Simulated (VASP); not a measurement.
# ScAl3 (Pm-3m) in VASP: a series of runs, part 2 of 2

VASP 6.6.1.

## Step 3: Single point, RPBE

This run uses another cell than the first one, of 17.70 Å³/atom, 1.067 times its volume.

INCAR reads:

```
ALGO = Normal
EDIFF = 1E-6
ENCUT = 520
GGA = RP
ISIF = 2
ISMEAR = 0
LASPH = True
LCHARG = False
LREAL = False
LWAVE = False
NBANDS = 18
NELM = 60
PREC = Accurate
SIGMA = 0.1
```

KPOINTS reads:

```
k-points
0
Gamma
  10 10 10
```

POSCAR reads:

```
ScAl3
1.0
    4.1373036742      0.0000000000      0.0000000000
    0.0000000000      4.1373036742      0.0000000000
    0.0000000000      0.0000000000      4.1373036742
Sc Al
1 3
Direct
    0.0000000000      0.0000000000      0.0000000000
    0.5000000000      0.0000000000      0.5000000000
    0.0000000000      0.5000000000      0.5000000000
    0.5000000000      0.5000000000      0.0000000000
```

Potentials or basis: VASP PAW PBE potentials, release 64 (Sc_sv, Al).

Command:

```console
$ cat potpaw_PBE.64/Sc_sv/POTCAR potpaw_PBE.64/Al/POTCAR > POTCAR
$ mpirun -np 1 vasp_std > vasp.out
```

OUTCAR:

```text
EDIFF = 1E-6
   ENCUT = 520
   GGA = RP
   ISIF = 2
   ISMEAR = 0
   LASPH = True
   LREAL = False
   NELM = 60
   PREC = Accurate

 ion  position               nearest neighbor table
   1  0.000  0.000  0.000-   2 2.93   3 2.93   4 2.93   2 2.93   3 2.93   3 2.93   4 2.93   3 2.93
                             2 2.93   4 2.93   2 2.93   4 2.93
   2  0.500  0.000  0.500-   1 2.93   3 2.93   4 2.93   1 2.93   4 2.93   3 2.93   4 2.93   4 2.93
                             1 2.93   3 2.93   1 2.93   3 2.93
   3  0.000  0.500  0.500-   1 2.93   2 2.93   4 2.93   1 2.93   4 2.93   1 2.93   2 2.93   1 2.93
                             2 2.93   4 2.93   4 2.93   2 2.93
   4  0.500  0.500  0.000-   1 2.93   2 2.93   3 2.93   2 2.93   3 2.93   1 2.93   2 2.93   2 2.93
                             1 2.93   3 2.93   3 2.93   1 2.93

  LATTYP: Found a simple cubic cell.
 ALAT       =     4.1373036742

  Lattice vectors:

 A1 = (   4.1373036742,   0.0000000000,   0.0000000000)
 A2 = (   0.0000000000,   4.1373036742,   0.0000000000)
 A3 = (   0.0000000000,   0.0000000000,   4.1373036742)

Analysis of symmetry for initial positions (statically):
=====================================================================
 Subroutine PRICEL returns:
[... 173 lines left out ...]
  free energy    TOTEN  =       -18.20366419 eV

  energy without entropy =      -18.19687382  energy(sigma->0) =      -18.20026900

 E-fermi :   7.0686     XC(G=0): -10.2025

 val. band max:        7.0176090552   @ k =   0.3000   0.3000   0.0000
 cond. band min:       7.0862160971   @ k =   0.4000   0.1000   0.1000
 fundamental gap:      0.0686070419
 Fermi energy:         7.0686491592

 k-point     1 :       0.0000    0.0000    0.0000
  band No.  band energies     occupation
      1     -42.1726      2.00000
      2     -20.7949      2.00000
      3     -20.7949      2.00000
      4     -20.7949      2.00000
      5      -2.7941      2.00000
      6       4.4890      2.00000
[... 481 lines left out ...]
      5      -1.8357      2.00000
      6       1.5935      2.00000
[... 10 lines left out ...]
     17      11.7119      0.00000
     18      12.4647      0.00000

 [... further k-points ...]
[... 5 lines left out ...]
  --------------------------------------------------------------------------------------
  -------------------------------------------------------------------------------------
  Total       -0.0260349     -0.0260349     -0.0260349      0.0000000      0.0000000      0.0000000
  in kB       -0.5889975     -0.5889975     -0.5889975      0.0000000      0.0000000      0.0000000
  external PRESSURE =      -0.5889975 kB  Pullay stress =       0.0000000 kB

 VOLUME and BASIS-vectors are now :
 -----------------------------------------------------------------------------
  energy-cutoff  :      520.00
  volume of cell :       70.82
      direct lattice vectors                 reciprocal lattice vectors
     4.137303674  0.000000000  0.000000000     0.241703312  0.000000000  0.000000000
     0.000000000  4.137303674  0.000000000     0.000000000  0.241703312  0.000000000
     0.000000000  0.000000000  4.137303674     0.000000000  0.000000000  0.241703312

 POSITION                                       TOTAL-FORCE (eV/Angst)
 -----------------------------------------------------------------------------------
      0.00000      0.00000      0.00000         0.000000      0.000000      0.000000
      2.06865      0.00000      2.06865         0.000000      0.000000      0.000000
      0.00000      2.06865      2.06865         0.000000      0.000000      0.000000
      2.06865      2.06865      0.00000         0.000000      0.000000      0.000000
 -----------------------------------------------------------------------------------
    total drift:                                0.000000      0.000000      0.000000

  FREE ENERGIE OF THE ION-ELECTRON SYSTEM (eV)
  ---------------------------------------------------
  free  energy   TOTEN  =       -18.2036641882 eV

  energy  without entropy=      -18.1968738209  energy(sigma->0) =      -18.20026900
```

Run time: 22 s. Hardware: 1 thread of Intel Xeon 6975P-C (Granite Rapids), shared host; peak memory 0.2 GiB.

Results:

```
Free energy            : -18.2037 eV
Pressure               : -0.1 GPa
Band gap on the k mesh : none (metal or under the smearing width)
```

Levels at points of the mesh, in eV from the Fermi level:
| k point | band 6 | band 7 | band 8 | band 9 | band 10 | band 11 | band 12 | band 13 | band 14 | band 15 |
| --- | --- | --- | --- | --- | --- | --- | --- | --- | --- | --- |
| (0.00, 0.00, 0.00) | -2.58 | -2.58 | -1.83 | -1.83 | -1.83 | 1.23 | 1.28 | 1.28 | 1.28 | 4.55 |
| (0.50, 0.00, 0.00) | -7.22 | -1.68 | -1.68 | -1.42 | 0.72 | 0.92 | 0.92 | 1.31 | 1.60 | 2.11 |
| (0.50, 0.50, 0.00) | -5.59 | -5.59 | -4.30 | -0.52 | -0.52 | 1.16 | 1.33 | 2.02 | 2.43 | 3.30 |
| (0.50, 0.50, 0.50) | -4.74 | -4.74 | -4.38 | -2.96 | -2.96 | -2.96 | 0.87 | 2.54 | 2.54 | 3.87 |

Caveat: the PAW data sets were made with another functional, which shifts forces and pressure a little.

## Step 4: Relaxation of cell and atoms, PBE+D3(BJ)

This run uses another cell than the first one, of 17.08 Å³/atom, 1.029 times its volume.

INCAR reads:

```
SYSTEM = ScAl3
ALGO = Normal ; EDIFF = 1E-6
EDIFFG = -0.005 ; ENCUT = 600
GGA = PE ; IBRION = 2
ISIF = 3 ; ISMEAR = 0
IVDW = 12 ; LASPH = .TRUE.
LCHARG = .FALSE. ; LREAL = .FALSE.
LWAVE = .FALSE. ; NELM = 100
NSW = 80 ; PREC = Accurate
SIGMA = 0.1
```

KPOINTS reads:

```
k-points
0
G
  10 10 10
  0 0 0
```

POSCAR reads:

```
ScAl3
1.0
    4.0878065700      0.0000000000      0.0000000000
    0.0000000000      4.0878065700      0.0000000000
    0.0000000000      0.0000000000      4.0878065700
Sc Al
1 3
Direct
    0.0000000000      0.0000000000      0.0000000000
    0.5000000000      0.0000000000      0.5000000000
    0.0000000000      0.5000000000      0.5000000000
    0.5000000000      0.5000000000      0.0000000000
```

Command:

```console
$ cat potpaw_PBE.64/Sc_sv/POTCAR potpaw_PBE.64/Al/POTCAR > POTCAR
$ mpirun -np 1 vasp_std > vasp.out
```

Wall time 57 s (1 thread of Intel Xeon 6975P-C (Granite Rapids), shared host); peak memory 0.26 GiB.

It converged, with:

```
Free energy                            : -20.8295 eV
Relaxed volume                         : 16.60 Å³/atom
Relaxed cell                           : a = 4.049 Å, b = 4.049 Å, c = 4.049 Å, α = 90.00°, β = 90.00°, γ = 90.00°
Space group after relaxing (to 0.05 Å) : Pm-3m (No. 221)
Energy gained by relaxing              : 3.8 meV/atom
Ionic steps                            : 3
Pressure after relaxing                : 0.0 GPa
Band gap on the k mesh                 : none (metal or under the smearing width)
Dispersion energy per atom             : -0.390 eV
```

The path:
| step | energy change (eV) | largest force (eV/Å) | pressure (GPa) | volume (Å³) |
| --- | --- | --- | --- | --- |
| 1 | 0.0000 | 0.0000 | -2.52 | 68.31 |
| 2 | -0.0130 | 0.0000 | 1.06 | 65.68 |
| 3 | -0.0154 | 0.0000 | 0.00 | 66.40 |

Final structure:
```
Sc Al
1.0
     4.04942    0.00000    0.00000
     0.00000    4.04942    0.00000
     0.00000    0.00000    4.04942
Sc Al
1 3
Direct
  0.00000 0.00000 0.00000
  0.50000 0.00000 0.50000
  0.00000 0.50000 0.50000
  0.50000 0.50000 0.00000
```

Levels at points of the mesh, in eV from the Fermi level:
```
           k point  band 8  band 9  band 10  band 11  band 12  band 13
(0.00, 0.00, 0.00)   -1.85   -1.85    -1.85     1.24     1.31     1.31
(0.50, 0.00, 0.00)   -1.78   -1.55     1.01     1.03     1.03     1.34
(0.50, 0.50, 0.00)   -4.45   -0.57    -0.57     1.19     1.39     2.13
(0.50, 0.50, 0.50)   -4.60   -3.01    -3.01    -3.01     1.01     2.68
```

Caveat: pairwise dispersion overbinds metals, which lowers pressure and volume.

## Step 5: Relaxation of cell and atoms, RPBE

This run uses another cell than the first one, of 17.08 Å³/atom, 1.029 times its volume.

INCAR reads:

```
SYSTEM = ScAl3
PREC     = Accurate       ! precision mode
ENCUT    = 600            ! plane-wave cutoff, eV
EDIFF    = 1E-6           ! SCF threshold, eV
ISMEAR   = 0              ! smearing method
SIGMA    = 0.1            ! smearing width, eV
LREAL    = .False.        ! projectors in reciprocal space
LASPH    = .True.         ! aspherical terms in the spheres
NELM     = 80             ! most SCF steps
ALGO     = Normal         ! electronic algorithm
ISIF     = 3              ! what is computed and relaxed
LWAVE    = .False.        ! write WAVECAR
LCHARG   = .False.        ! write CHGCAR
GGA      = RP             ! functional
IBRION   = 2              ! ionic algorithm
NSW      = 80             ! ionic steps
EDIFFG   = -0.005         ! ionic threshold
```

KPOINTS reads:

```
regular mesh
0
Gamma
  10 10 10
  0 0 0
```

POSCAR is that of step 4.

Command:

```console
$ cat potpaw_PBE.64/Sc_sv/POTCAR potpaw_PBE.64/Al/POTCAR > POTCAR
$ mpirun -np 1 vasp_std > vasp.out
```

Wall time 53 s (1 thread of Intel Xeon 6975P-C (Granite Rapids), shared host); peak memory 0.25 GiB.

The run converged. Its results:

- Free energy: -18.2049 eV
- Relaxed volume: 17.70 Å³/atom
- Relaxed cell: a = 4.137 Å, b = 4.137 Å, c = 4.137 Å, α = 90.00°, β = 90.00°, γ = 90.00°
- Space group after relaxing (to 0.05 Å): Pm-3m (No. 221)
- Energy gained by relaxing: 6.0 meV/atom
- Ionic steps: 3
- Pressure after relaxing: 0.0 GPa
- Band gap on the k mesh: none (metal or under the smearing width)

Step by step:
| step | energy change (eV) | largest force (eV/Å) | pressure (GPa) | volume (Å³) |
| --- | --- | --- | --- | --- |
| 1 | 0.0000 | 0.0000 | 3.18 | 68.31 |
| 2 | -0.0209 | 0.0000 | -1.03 | 71.72 |
| 3 | -0.0239 | 0.0000 | 0.01 | 70.79 |

Final structure:
```
Sc Al
1.0
     4.13674    0.00000    0.00000
     0.00000    4.13674    0.00000
     0.00000    0.00000    4.13674
Sc Al
1 3
Direct
  0.00000 0.00000 0.00000
  0.50000 0.00000 0.50000
  0.00000 0.50000 0.50000
  0.50000 0.50000 0.00000
```

Levels at points of the mesh, in eV from the Fermi level:
| k point | band 7 | band 8 | band 9 | band 10 | band 11 | band 12 | band 13 | band 14 |
| --- | --- | --- | --- | --- | --- | --- | --- | --- |
| (0.00, 0.00, 0.00) | -2.58 | -1.83 | -1.83 | -1.83 | 1.23 | 1.28 | 1.28 | 1.28 |
| (0.50, 0.00, 0.00) | -1.68 | -1.68 | -1.42 | 0.73 | 0.92 | 0.92 | 1.31 | 1.60 |
| (0.50, 0.50, 0.00) | -5.59 | -4.30 | -0.52 | -0.52 | 1.16 | 1.33 | 2.02 | 2.43 |
| (0.50, 0.50, 0.50) | -4.74 | -4.38 | -2.96 | -2.96 | -2.96 | 0.87 | 2.54 | 2.54 |

Caveat: the PAW data sets were made with another functional, which shifts forces and pressure a little.

## Step 6: Overview

| task | level | cell | cutoff (eV) | gap on the mesh (eV) | pressure (GPa) | relaxed volume (Å³/atom) |
| --- | --- | --- | --- | --- | --- | --- |
| single point | PBE+D3(BJ) | Pm-3m, 16.59 Å³/atom | 520 | none | 0.0 | - |
| single point | RPBE | Pm-3m, 17.7 Å³/atom | 520 | none | -0.1 | - |
| relaxation of cell and atoms | PBE+D3(BJ) | relaxed | 600 | none | 0.0 | 16.60 |
| relaxation of cell and atoms | RPBE | relaxed | 600 | none | 0.0 | 17.70 |

Alike in all rows: potentials or basis VASP PAW PBE potentials, release 64 (Sc_sv, Al); no spin polarisation; k mesh 10 × 10 × 10; smearing gaussian 0.1 eV.

Caveats: pairwise dispersion overbinds metals, which lowers pressure and volume (some runs); the PAW data sets were made with another functional, which shifts forces and pressure a little (some runs).

Absolute energies hang on the potentials; compare differences alone.
